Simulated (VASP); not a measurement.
# Ga3Sn (Pm-3m) in VASP: single point with PBEsol

Aim: the single point of Ga3Sn with PBEsol.

Program: VASP 6.6.1. These are calculated values, not measurements. Logs are shortened: lines on timing, memory, paths and dates and some standing lists are left out, and cuts for length are marked.

## (1) The cell of the first run

The structure is cubic, space group Pm-3m (No. 221). Conventional cell: a = 4.375 Å, b = 4.375 Å, c = 4.375 Å, α = 90.00°, β = 90.00°, γ = 90.00°. Ga (site symmetry 4/mmm) has 8 Ga at 3.09 Å and 4 Sn at 3.09 Å within 4.1 Å. Within 4.1 Å of Sn (site symmetry m-3m) lie 12 Ga at 3.09 Å.

## (2) Single point, PBEsol

File INCAR:

```
SYSTEM = Ga3Sn
PREC = Accurate
ENCUT = 500
EDIFF = 1E-6
ISMEAR = 1
SIGMA = 0.3
LREAL = .FALSE.
LASPH = .TRUE.
NELM = 120
ALGO = Normal
ISIF = 2
LWAVE = .FALSE.
LCHARG = .TRUE.
GGA = PS
LELF = .TRUE.
LVHAR = .TRUE.
NBANDS = 34
GGA_COMPAT = .FALSE.
```

File KPOINTS:

```
regular mesh
0
G
  7 7 7
  0 0 0
```

File POSCAR:

```
Ga3Sn
1.0
    4.3752430000      0.0000000000      0.0000000000
    0.0000000000      4.3752430000      0.0000000000
    0.0000000000      0.0000000000      4.3752430000
Ga Sn
3 1
Direct
    0.0000000000      0.5000000000      0.5000000000
    0.5000000000      0.0000000000      0.5000000000
    0.5000000000      0.5000000000      0.0000000000
    0.0000000000      0.0000000000      0.0000000000
```

Potentials or basis: VASP PAW PBE potentials, release 64 (Ga_d, Sn_d).

The run is started by

```console
$ cat potpaw_PBE.64/Ga_d/POTCAR potpaw_PBE.64/Sn_d/POTCAR > POTCAR
$ mpirun -np 1 vasp_std > vasp.out
```

OUTCAR:

```text
SYSTEM = Ga3Sn
   PREC = Accurate
   ENCUT = 500
   EDIFF = 1E-6
   ISMEAR = 1
   LREAL = .FALSE.
   LASPH = .TRUE.
   NELM = 120
   ISIF = 2
   GGA = PS

 ion  position               nearest neighbor table
   1  0.000  0.500  0.500-   4 3.09   4 3.09   4 3.09   4 3.09
   2  0.500  0.000  0.500-   4 3.09   4 3.09   4 3.09   4 3.09
   3  0.500  0.500  0.000-   4 3.09   4 3.09   4 3.09   4 3.09
   4  0.000  0.000  0.000-   1 3.09   2 3.09   3 3.09   1 3.09   2 3.09   1 3.09   3 3.09   1 3.09
                             2 3.09   3 3.09   2 3.09   3 3.09

  LATTYP: Found a simple cubic cell.
 ALAT       =     4.3752430000

  Lattice vectors:

 A1 = (   4.3752430000,   0.0000000000,   0.0000000000)
 A2 = (   0.0000000000,   4.3752430000,   0.0000000000)
 A3 = (   0.0000000000,   0.0000000000,   4.3752430000)

Analysis of symmetry for initial positions (statically):
=====================================================================
 Subroutine PRICEL returns:
 Original cell was already a primitive cell.

 Routine SETGRP: Setting up the symmetry group for a
 simple cubic supercell.

 Subroutine GETGRP returns: Found 48 space group operations
 (whereof 48 operations were pure point group operations)
 out of a pool of 48 trial point group operations.

The static configuration has the point symmetry O_h .

Analysis of symmetry for dynamics (positions and initial velocities):
=====================================================================
 Subroutine PRICEL returns:
 Original cell was already a primitive cell.

 Routine SETGRP: Setting up the symmetry group for a
 simple cubic supercell.

 Subroutine GETGRP returns: Found 48 space group operations
 (whereof 48 operations were pure point group operations)
 out of a pool of 48 trial point group operations.

The dynamic configuration has the point symmetry O_h .

 Subroutine INISYM returns: Found 48 space group operations
 (whereof 48 operations are pure point group operations),
 and found     1 'primitive' translations

----------------------------------------------------------------------------------------

                                     Primitive cell

  volume of cell :      83.7542

  direct lattice vectors                    reciprocal lattice vectors
     4.375243000  0.000000000  0.000000000     0.228558734  0.000000000  0.000000000
     0.000000000  4.375243000  0.000000000     0.000000000  0.228558734  0.000000000
     0.000000000  0.000000000  4.375243000     0.000000000  0.000000000  0.228558734

  length of vectors
     4.375243000  4.375243000  4.375243000     0.228558734  0.228558734  0.228558734

  position of ions in fractional coordinates (direct lattice)
     0.000000000  0.500000000  0.500000000
     0.500000000  0.000000000  0.500000000
     0.500000000  0.500000000  0.000000000
     0.000000000  0.000000000  0.000000000

  ion indices of the primitive-cell ions
   primitive index   ion index
                 1           1
                 2           2
                 3           3
                 4           4

----------------------------------------------------------------------------------------

 KPOINTS: regular mesh

Automatic generation of k-mesh.
 Grid dimensions read from file:
 generate k-points for:    7    7    7

 Generating k-lattice:

  Cartesian coordinates                     Fractional coordinates (reciprocal lattice)
     0.032651248  0.000000000  0.000000000     0.142857143  0.000000000  0.000000000
     0.000000000  0.032651248  0.000000000     0.000000000  0.142857143  0.000000000
     0.000000000  0.000000000  0.032651248     0.000000000  0.000000000  0.142857143

  Length of vectors
     0.032651248  0.032651248  0.032651248

  Shift w.r.t. Gamma in fractional coordinates (k-lattice)
     0.000000000  0.000000000  0.000000000

 Subroutine IBZKPT returns following result:
 ===========================================

 Found     20 irreducible k-points:

 Following reciprocal coordinates:
            Coordinates               Weight
  0.000000  0.000000  0.000000      1.000000
  0.142857  0.000000  0.000000      6.000000
  0.285714  0.000000  0.000000      6.000000
  0.428571  0.000000  0.000000      6.000000
  0.142857  0.142857  0.000000     12.000000
  0.285714  0.142857  0.000000     24.000000
[... 12 lines left out ...]
  0.428571  0.428571  0.285714     24.000000
  0.428571  0.428571  0.428571      8.000000
   k-points           NKPTS =     20   k-points in BZ     NKDIM =     20   number of bands    NBANDS=     34
   number of dos      NEDOS =    301   number of ions     NIONS =      4
   total plane-waves  NPLWV =  32768
   dimension x,y,z NGX =    32 NGY =   32 NGZ =   32
   dimension x,y,z NGXF=    64 NGYF=   64 NGZF=   64
   ions per type =               3   1
   NGX,Y,Z   is equivalent  to a cutoff of  12.16, 12.16, 12.16 a.u.
   NGXF,Y,Z  is equivalent  to a cutoff of  24.32, 24.32, 24.32 a.u.
 SYSTEM =  Ga3Sn
   PREC   = accura    normal or accurate (medium, high low for compatibility)
   ISTART =      0    job   : 0-new  1-cont  2-samecut
   ICHARG =      2    charge: 1-file 2-atom 10-const
   ISPIN  =      1    spin polarized calculation?
   LNONCOLLINEAR =      F non collinear calculations
   LSORBIT =      F    spin-orbit coupling
   LASPH  =      T    aspherical Exc in radial PAW
   ENCUT  =  500.0 eV  36.75 Ry    6.06 a.u.   7.98  7.98  7.98*2*pi/ulx,y,z
   NELM   =    120;   NELMIN=  2; NELMDL= -5     # of ELM steps
   EDIFF  = 0.1E-05   stopping-criterion for ELM
   LREAL  =      F    real-space projection
   EDIFFG = 0.1E-04   stopping-criterion for IOM
   NSW    =      0    number of steps for IOM
   IBRION =     -1    ionic relax: 0-MD 1-quasi-New 2-CG
   NFREE  =      0    steps in history (QN), initial steepest desc. (CG)
   ISIF   =      2    stress and relaxation
   ISYM   =      2    0-nonsym 1-usesym 2-fastsym
   POTIM  = 0.5000    time-step for ionic-motion
   TEBEG  =    0.0;   TEEND  =   0.0 temperature during run
   PSTRESS=    0.0 pullay stress
   NELECT =      53.0000    total number of electrons
   NUPDOWN=      -1.0000    fix difference up-down
   EMIN   =  10.00;   EMAX   =-10.00  energy-range for DOS
   EFERMI =   0.00;   METHOD = LEGACY
   ISMEAR =     1;   SIGMA  =   0.30  broadening in eV -4-tet -1-fermi 0-gaus
   EFERMI_NEDOS =   21; number of points for ismear=-14 and -15
   IALGO  =     38    algorithm
   IMIX   =      4    mixing-type and parameters
     AMIX     =   0.40;   BMIX     =  1.00
     AMIX_MAG =   1.60;   BMIX_MAG =  1.00
  volume/ion in A,a.u.               =      20.94       141.30
  Fermi-wavevector in a.u.,A,eV,Ry     =   1.405501  2.656012 26.877413  1.975434
  Thomas-Fermi vector in A             =   2.527956
   LORBIT       =      0    0 simple, 1 ext, 2 COOP (PROOUT), +10 PAW based schemes
   GGA     = PS    functional components
   LHFCALC =     F    Hartree Fock is set to
   AEXX    =    0.0000 exact exchange contribution
   IVDW    =     0    specifies the selected vdW correction
   LEPSILON=     F    determine dielectric tensor
   LRPA    =     F    only Hartree local field effects (RPA)
 non-spin polarized calculation
 Methfessel and Paxton  Order N= 1 SIGMA  =   0.30
  energy-cutoff  :      500.00
  volume of cell :       83.75
 maximum number of plane-waves:      2158
 NGX is ok and might be reduce to    32
   NGX = 15   NGY = 15   NGZ = 15

 number of electron      53.0000056 magnetization

 Free energy of the ion-electron system (eV)
  ---------------------------------------------------
  ext. energy  EPLUGINS =         0.00000000
  ---------------------------------------------------
  free energy    TOTEN  =       -14.09866945 eV

  energy without entropy =      -14.10711454  energy(sigma->0) =      -14.10148448

 E-fermi :   6.1696     XC(G=0): -10.9410

 val. band max:        6.1192838182   @ k =   0.2857   0.2857   0.1429
 cond. band min:       6.2357318737   @ k =   0.2857   0.1429   0.0000
 fundamental gap:      0.1164480555
 Fermi energy:         6.1695600956

 k-point     1 :       0.0000    0.0000    0.0000
  band No.  band energies     occupation
      1     -15.0923      2.00000
      2     -15.0923      2.00000
      3     -15.0852      2.00000
      4     -15.0852      2.00000
      5     -15.0852      2.00000
      6      -8.6482      2.00000
[... 26 lines left out ...]
     33      10.3281     -0.00000
     34      13.6082      0.00000

 k-point     2 :       0.1429    0.0000    0.0000
  band No.  band energies     occupation
      1     -15.0919      2.00000
      2     -15.0896      2.00000
      3     -15.0856      2.00000
      4     -15.0856      2.00000
      5     -15.0851      2.00000
      6      -8.6376      2.00000
[... 26 lines left out ...]
     33      10.4941     -0.00000
     34      13.9827      0.00000

 k-point     3 :       0.2857    0.0000    0.0000
  band No.  band energies     occupation
      1     -15.0911      2.00000
      2     -15.0865      2.00000
      3     -15.0865      2.00000
      4     -15.0849      2.00000
      5     -15.0837      2.00000
      6      -8.6280      2.00000
[... 26 lines left out ...]
     33      11.0367     -0.00000
     34      14.4049      0.00000
[... 556 lines left out ...]
 k-point    19 :       0.4286    0.4286    0.2857
  band No.  band energies     occupation
      1     -15.0935      2.00000
      2     -15.0910      2.00000
      3     -15.0910      2.00000
      4     -15.0764      2.00000
      5     -15.0718      2.00000
      6      -8.6141      2.00000
[... 26 lines left out ...]
     33      13.6863      0.00000
     34      13.7497      0.00000

 k-point    20 :       0.4286    0.4286    0.4286
  band No.  band energies     occupation
      1     -15.0934      2.00000
      2     -15.0934      2.00000
      3     -15.0934      2.00000
      4     -15.0720      2.00000
      5     -15.0720      2.00000
      6      -8.6328      2.00000
[... 26 lines left out ...]
     33      14.4871      0.00000
     34      14.7033      0.00000

------------------------ aborting loop because EDIFF is reached ----------------------------------------

  FORCE on cell =-STRESS in cart. coord.  units (eV):
  Direction    XX          YY          ZZ          XY          YZ          ZX
  --------------------------------------------------------------------------------------
  -------------------------------------------------------------------------------------
  Total       -0.6067701     -0.6067701     -0.6067701      0.0000000     -0.0000000     -0.0000000
  in kB      -11.6072202    -11.6072202    -11.6072202      0.0000000     -0.0000000     -0.0000000
  external PRESSURE =     -11.6072202 kB  Pullay stress =       0.0000000 kB

 VOLUME and BASIS-vectors are now :
 -----------------------------------------------------------------------------
  energy-cutoff  :      500.00
  volume of cell :       83.75
      direct lattice vectors                 reciprocal lattice vectors
     4.375243000  0.000000000  0.000000000     0.228558734  0.000000000  0.000000000
     0.000000000  4.375243000  0.000000000     0.000000000  0.228558734  0.000000000
     0.000000000  0.000000000  4.375243000     0.000000000  0.000000000  0.228558734

 POSITION                                       TOTAL-FORCE (eV/Angst)
 -----------------------------------------------------------------------------------
      0.00000      2.18762      2.18762         0.000000      0.000000      0.000000
      2.18762      0.00000      2.18762         0.000000      0.000000      0.000000
      2.18762      2.18762      0.00000         0.000000      0.000000      0.000000
      0.00000      0.00000      0.00000         0.000000      0.000000      0.000000
 -----------------------------------------------------------------------------------
    total drift:                                0.000000     -0.000000     -0.000000

  FREE ENERGIE OF THE ION-ELECTRON SYSTEM (eV)
  ---------------------------------------------------
  free  energy   TOTEN  =       -14.0986694483 eV

  energy  without entropy=      -14.1071145427  energy(sigma->0) =      -14.10148448
```

Run time: 34 s. Hardware: 1 thread of AMD EPYC 7R43 (Zen 3), shared host; peak memory 0.16 GiB.

What came out:

| Item | Value |
| --- | --- |
| Free energy | -14.0987 eV |
| Pressure | -1.2 GPa |
| Band gap on the k mesh | zero (an odd number of electrons rules out a gap without spin polarisation) |

Caveat: so wide a smearing shifts energies and pressures; the PAW data sets were made with another functional, which shifts forces and pressure a little; spin-orbit coupling is left out, which moves the levels of the heavy elements.

The gap in the log of VASP goes by the Fermi energy; the results here count the filled bands.